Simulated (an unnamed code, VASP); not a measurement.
# TaSe2: VASP beside the unnamed code, part 2 of 2

Aim: how closely do two programs agree when they are given the same cell, functional and k mesh?

VASP 6.6.1 and the unnamed code.

So far: Starting point; VASP: zone-centre phonons, PBEsol.

## Step 3: unnamed code: zone-centre phonons, PBEsol

Level of this step: the unnamed code beside VASP: Kohn-Sham DFT, plane waves, PBEsol (unnamed code).

The unnamed code runs on its default PAW (the set named soft_2) files.

The same cell, functional, mesh and smearing now go to the unnamed code, which takes its cutoff from its data sets.

File input.yaml:

```yaml
crystal:
  lattice:
    - [3.4191960546, 0.0, 0.0]
    - [-1.7095980273, 2.9611106438, 0.0]
    - [0.0, 0.0, 12.6420306508]
  atoms:
    - { symbol: Ta, position: [0.0, 0.0, 0.75] }
    - { symbol: Ta, position: [0.0, 0.0, 0.25] }
    - { symbol: Se, position: [0.6666666667, 0.3333333333, 0.8822319544] }
    - { symbol: Se, position: [0.3333333333, 0.6666666667, 0.3822319544] }
    - { symbol: Se, position: [0.6666666667, 0.3333333333, 0.6177680456] }
    - { symbol: Se, position: [0.3333333333, 0.6666666667, 0.1177680456] }
hamiltonian:
  xc: pbesol
  pseudopotentials: { kind: paw }
kpoints:
  mp_grid: { grid: [12, 12, 4] }
scf:
  occupations: { method: methfessel_paxton, width: 0.15 }
phonons:
  method: dfpt
  qpoints: [[0, 0, 0]]
```

Command:

```bash
> dft run input.yaml --threads 4 --pin off --max-ram 9216MiB --backend cpu --events-out ev --progress --plain --runs-dir out
```

Numbers of over 12 decimals in the logs are rounded to 6 here.

The log of the run:

```text
Engine: dft, aarch64-unknown-linux-gnu
Pseudopotentials: kind: paw
Pseudopotential: Ta, paw, valence charge 13, recommended cutoff 420 eV (normal), Ta.paw
Pseudopotential: Se, paw, valence charge 16, recommended cutoff 420 eV (normal), Se.paw
Functional definition: PBEsol
  exchange = pbesol_x
  correlation = pbesol_c
Crystal: 6 atoms, lattice volume = 127.996 Å³
Basis set: ecut = 420 eV, 2467 PW (Γ), exchange–correlation on 48×48×180 points (8 copies of the dense FFT grid, shifted against one another)
Bands: 54, of which v1, the nominal top of the filled ones, is band 45 counted from 1 (44 counted from 0)
Symmetry: 24 space group operations
k-points: 164 of 576 (irreducible under 2 space group operations, time reversal used)
Non-local potential: Ta, projectors of the file, l = 0: 3, l = 1: 2, l = 2: 2, l = 3: 1
Non-local potential: Se, projectors of the file, l = 0: 2, l = 1: 2, l = 2: 3, l = 3: 1
PAW form: soft (Blöchl's): semilocal exchange-correlation on the pseudo side does not see the compensation charge
PAW frozen core: Ta, regenerated for the run's functional, and the local potential with it (the file was generated under x = pbe(κ = 0.804, μ = 0.219515), c = pbe(β = 0.066725))
PAW frozen core: Se, regenerated for the run's functional, and the local potential with it (the file was generated under x = pbe(κ = 0.804, μ = 0.219515), c = pbe(β = 0.066725))
PAW one-centre angular grid: Ta, 590 points (default); XC on 64 Gauss nodes
PAW one-centre angular grid: Se, 590 points (default); XC on 64 Gauss nodes
Initial density: superposition of atomic densities (neutral atoms: chi_scale 0, normalization atom), corrected by the library's trained network
Initial wavefunctions: pseudopotential atomic-orbital guess
Functional: x = pbesol(κ = 0.804, μ = 0.123457), c = pbesol(β = 0.046)
SCF iter   1: F=—  HF=-41314.851437 eV  |F-HF|=—  |Δ(HF+E_count)|=         —  Δρ=3.82e-3  dr2=1.14e-2  ethr=1.77e-3  ⟨swp⟩=5.3  Hψ=32918  notcnv=0
preconditioner: auto → LDOS  [metal: Δε(μ)=0.008 eV  Ē_g=8.429 eV  σ=0.150 eV  W_gap=0.05  n_scr=40 (ndim 8)  ℏωp=19.1 eV  f_vac=0.026  D(μ)=5.30/eV (n_scr^D=52)  β→1.0]
SCF iter   2: F=—  HF=-41314.857442 eV  |F-HF|=—  |Δ(HF+E_count)|=   6.01e-3  S|Δr|=    0.00e0  Δρ=9.26e-4  dr2=1.11e-3  ethr=1.26e-5  ⟨swp⟩=2.0  Hψ=17416  notcnv=0
SCF iter   3: F=—  HF=-41314.856913 eV  |F-HF|=—  |Δ(HF+E_count)|=   5.29e-4  S|Δr|=    0.00e0  Δρ=4.39e-4  dr2=3.11e-4  ethr=1.24e-6  ⟨swp⟩=2.0  Hψ=15530  notcnv=0
SCF iter   4: F=—  HF=-41314.856737 eV  |F-HF|=—  |Δ(HF+E_count)|=   1.76e-4  S|Δr|=    0.00e0  Δρ=1.53e-4  dr2=4.27e-5  ethr=3.46e-7  ⟨swp⟩=2.0  Hψ=15512  notcnv=0
SCF iter   5: F=—  HF=-41314.856722 eV  |F-HF|=—  |Δ(HF+E_count)|=   1.49e-5  S|Δr|=    0.00e0  Δρ=4.13e-5  dr2=2.05e-6  ethr=4.74e-8  ⟨swp⟩=2.0  Hψ=15521  notcnv=0
SCF iter   6: F=—  HF=-41314.856722 eV  |F-HF|=—  |Δ(HF+E_count)|=   2.41e-7  S|Δr|=    0.00e0  Δρ=8.02e-6  dr2=1.37e-7  ethr=2.28e-9  ⟨swp⟩=3.0  Hψ=15985  notcnv=0
SCF iter   7: F=—  HF=-41314.856722 eV  |F-HF|=—  |Δ(HF+E_count)|=   9.69e-9  S|Δr|=    0.00e0  Δρ=1.36e-6  dr2=2.70e-9  ethr=1.52e-10  ⟨swp⟩=2.0  Hψ=10373  notcnv=0
SCF iter   8: F=—  HF=-41314.856722 eV  |F-HF|=—  |Δ(HF+E_count)|=  5.38e-10  S|Δr|=    0.00e0  Δρ=2.46e-7  dr2=1.75e-10  ethr=3.00e-12  ⟨swp⟩=2.1  Hψ=11687  notcnv=0
SCF iter   9: F=-41314.856722 eV  HF=-41314.856722 eV  |F-HF|=0.00e0  |Δ(HF+E_count)|=  1.46e-11  S|Δr|=    0.00e0  Δρ=8.22e-8  dr2=9.30e-12  ethr=1.00e-12  ⟨swp⟩=8.9  Hψ=46649  notcnv=0
SCF 1 converged in 9 iterations: F = -41314.856722 eV  dr2 = 9.30e-12
  greatest PAW one-centre occupation: 1.000 electrons in one spin orbital (limit 2), on the Se atom at site 5 (counted from 0), in its partial waves of l = 2
DFPT response loops at Γ: preconditioner auto → Kerker (q_TF=auto, 2.573 Å⁻¹) (partly filled bands, converged f_vac=0.026); β = 1.00, the filter's whole step (`scf.mixing.beta` (0.50) is not read by the response loops under this deck's `scf.mixing.preconditioner`; to damp them name `kerker` or `kerker_dos`, under which they read `scf.mixing.beta`, and type it under 1.00, their step now; both keys bind the ground state too); Broyden in place of MSR1
SCF converged after 9 iterations
Stability not checked: this state was not tested for a lower state beside it, because cold or Methfessel-Paxton smearing, or corrected tetrahedra, fill the levels in a way that the test cannot read (fill_not_monotonic; see scf.lower_state_search)
Free energy (F): -41314.856722 eV
Harris-Foulkes:  -41314.856722 eV  (|F-HF|=0.00e0)
Internal energy: -41314.854214 eV  (E = F + TS)
E sigma→0 (E₀):  -41314.856095 eV
Entropy (-TS):   -0.002508 eV (-0.418 meV/atom)
Fermi energy:    11.494978 eV
Step filling:    the computed levels leave a gap of 0.0008 eV = 0.0 smearing widths at the electron count; against every level under it full and every level over it empty, smearing changes F+E_penalty+E_count by -1.351 meV and its σ→0 estimate by -0.724 meV
--- Per-component energies (eV) ---
  E_band       = -1715.481032
  E_kinetic    = 1209.468135
  E_local      = -10925.144071  (includes V_loc(G=0)·N_el)
  E_nonlocal   = -2336.488187
  E_hartree    = 5249.358921
  E_xc         = -849.379664
  E_vxc        = -802.736096  (∫ρ·V_xc dr)
  E_paw        = -24016.379320  (= ΣΔE_a)
  E_vpaw       = 640.703360  (= ΣTr[D̂ρ^β])
  E_aug_tail   = -0.002000  (compensation charges beyond the density's cutoff)
  E_ewald      = -9650.749123
  E_core_change = 4.461095  (= ΣΔE_core)
  E_smearing   = -0.002508  (= −TS)
  E_closure    = -0.000000  (closes the sum)
  Σ components = -41314.856722   (vs F -41314.856722, Δ=0.00e0)
--- Band table (eV; the first three rows and the last of 164) ---
  k-point 0: bands = [... 41 lower, 10.6734, 10.6734, 11.4536, 11.6991, 12.8167, 14.6217, 14.6217, 14.7686, ... 5 higher]
  k-point 1: bands = [... 41 lower, 10.6666, 10.6666, 10.7440, 12.2046, 12.7623, 14.6340, 14.6340, 14.7307, ... 5 higher]
  k-point 2: bands = [... 41 lower, 10.6493, 10.6493, 10.6493, 12.5773, 12.5773, 14.6726, 14.6726, 14.6726, ... 5 higher]
  k-point 163: bands = [... 41 lower, 8.7244, 9.9833, 9.9833, 11.6537, 11.6537, 14.2203, 14.2203, 15.0039, ... 5 higher]
--- Phonons (Γ-DFPT): 4 representative perturbations + reference, on 164 of 576 k-points (Σ response iterations 14) ---
  k mesh reduced under 2 symmetry operations, with k and −k counted as one. Each operation leaves every solved perturbation unchanged. A smaller set is not used because it would not reduce the number of displacements times k-points to solve
  ASR residual: 7.055e-5 → 0.000e0 eV/Å²; symmetrization residual: 4.951e-5 eV/Å²
  ASR residual per site (eV/Å²): 7.06e-5 7.06e-5 2.30e-5 2.30e-5 2.30e-5 2.30e-5
  Γ frequencies (cm⁻¹): 0.00 0.00 0.00 21.19 21.19 32.10 134.78 134.78 136.25 136.25 204.31 204.31 207.91 207.91 227.85 233.05 241.54 266.28
  non-analytic LO–TO correction: not included (Born effective charges unavailable; polar crystals: no LO–TO splitting at Γ)
--- Phonons (arbitrary-q DFPT): 1 explicit q-point ---
  q = [0, 0, 0] (of the zone-centre solve; hermiticity 2.53e-6, symmetrization 1.88e-6): -0.00 -0.00 0.00 21.19 21.19 32.10 134.78 134.78 136.25 136.25 204.31 204.31 207.91 207.91 227.85 233.05 241.54 266.28
  sum rule: each row above includes the acoustic sum rule's correction from the zone centre's row sums; it moved no ω² by more than (0.33 cm⁻¹)²
```

It took 2.9 min on 4 threads of Arm Neoverse V1, shared host; peak memory 3.4 GiB.

## Step 4: Side by side

Known differences besides the PAW data sets themselves: the data sets hold 90 valence electrons in the unnamed code (default PAW (the set named soft_2) files) and 46 in VASP; the cutoff is 420 eV in the unnamed code and 450 eV in VASP; the unnamed code makes its cores anew for this functional, VASP keeps those of its PBE data sets; VASP uses finite displacements, the unnamed code perturbation theory. Total energies have different zeros and are not compared.

Both answers:

```tsv
quantity	unnamed code	VASP	difference
mode 4 to 5 (cm⁻¹)	21.2	21.4	-0.2
mode 6 (cm⁻¹)	32.1	32.1	0.0
mode 7 to 8 (cm⁻¹)	134.8	135.3	-0.41 %
mode 9 to 10 (cm⁻¹)	136.2	136.8	-0.44 %
mode 11 to 12 (cm⁻¹)	204.3	205.1	-0.39 %
mode 13 to 14 (cm⁻¹)	207.9	208.7	-0.39 %
mode 15 (cm⁻¹)	227.8	228.7	-0.38 %
mode 16 (cm⁻¹)	233.1	234.0	-0.41 %
mode 17 (cm⁻¹)	241.5	242.3	-0.30 %
mode 18 (cm⁻¹)	266.3	267.1	-0.31 %
```

## Step 5: What came out

```json
{"difference in mode 4 to 5 (zone-centre phonons, PBEsol)": "-0.17 cm⁻¹"}
```

In words: The difference in mode 4 to 5 is -0.17 cm⁻¹ (zone-centre phonons, PBEsol). Differences of this kind measure data sets and numerical settings, not the functional's error against experiment.

[Lines on the potential files, build, host, timing and source positions are cut from VASP's logs without a mark.]

[Logs are printed without paths, hosts, clocks, repeated set-up lines and the standing remarks that a program may print on its own settings, such as how far it seeks lower states.]

[Hosts, paths, dates, database ids (printed as entryN), source tags and the programs' standing remarks are cut or masked in the printed files.]
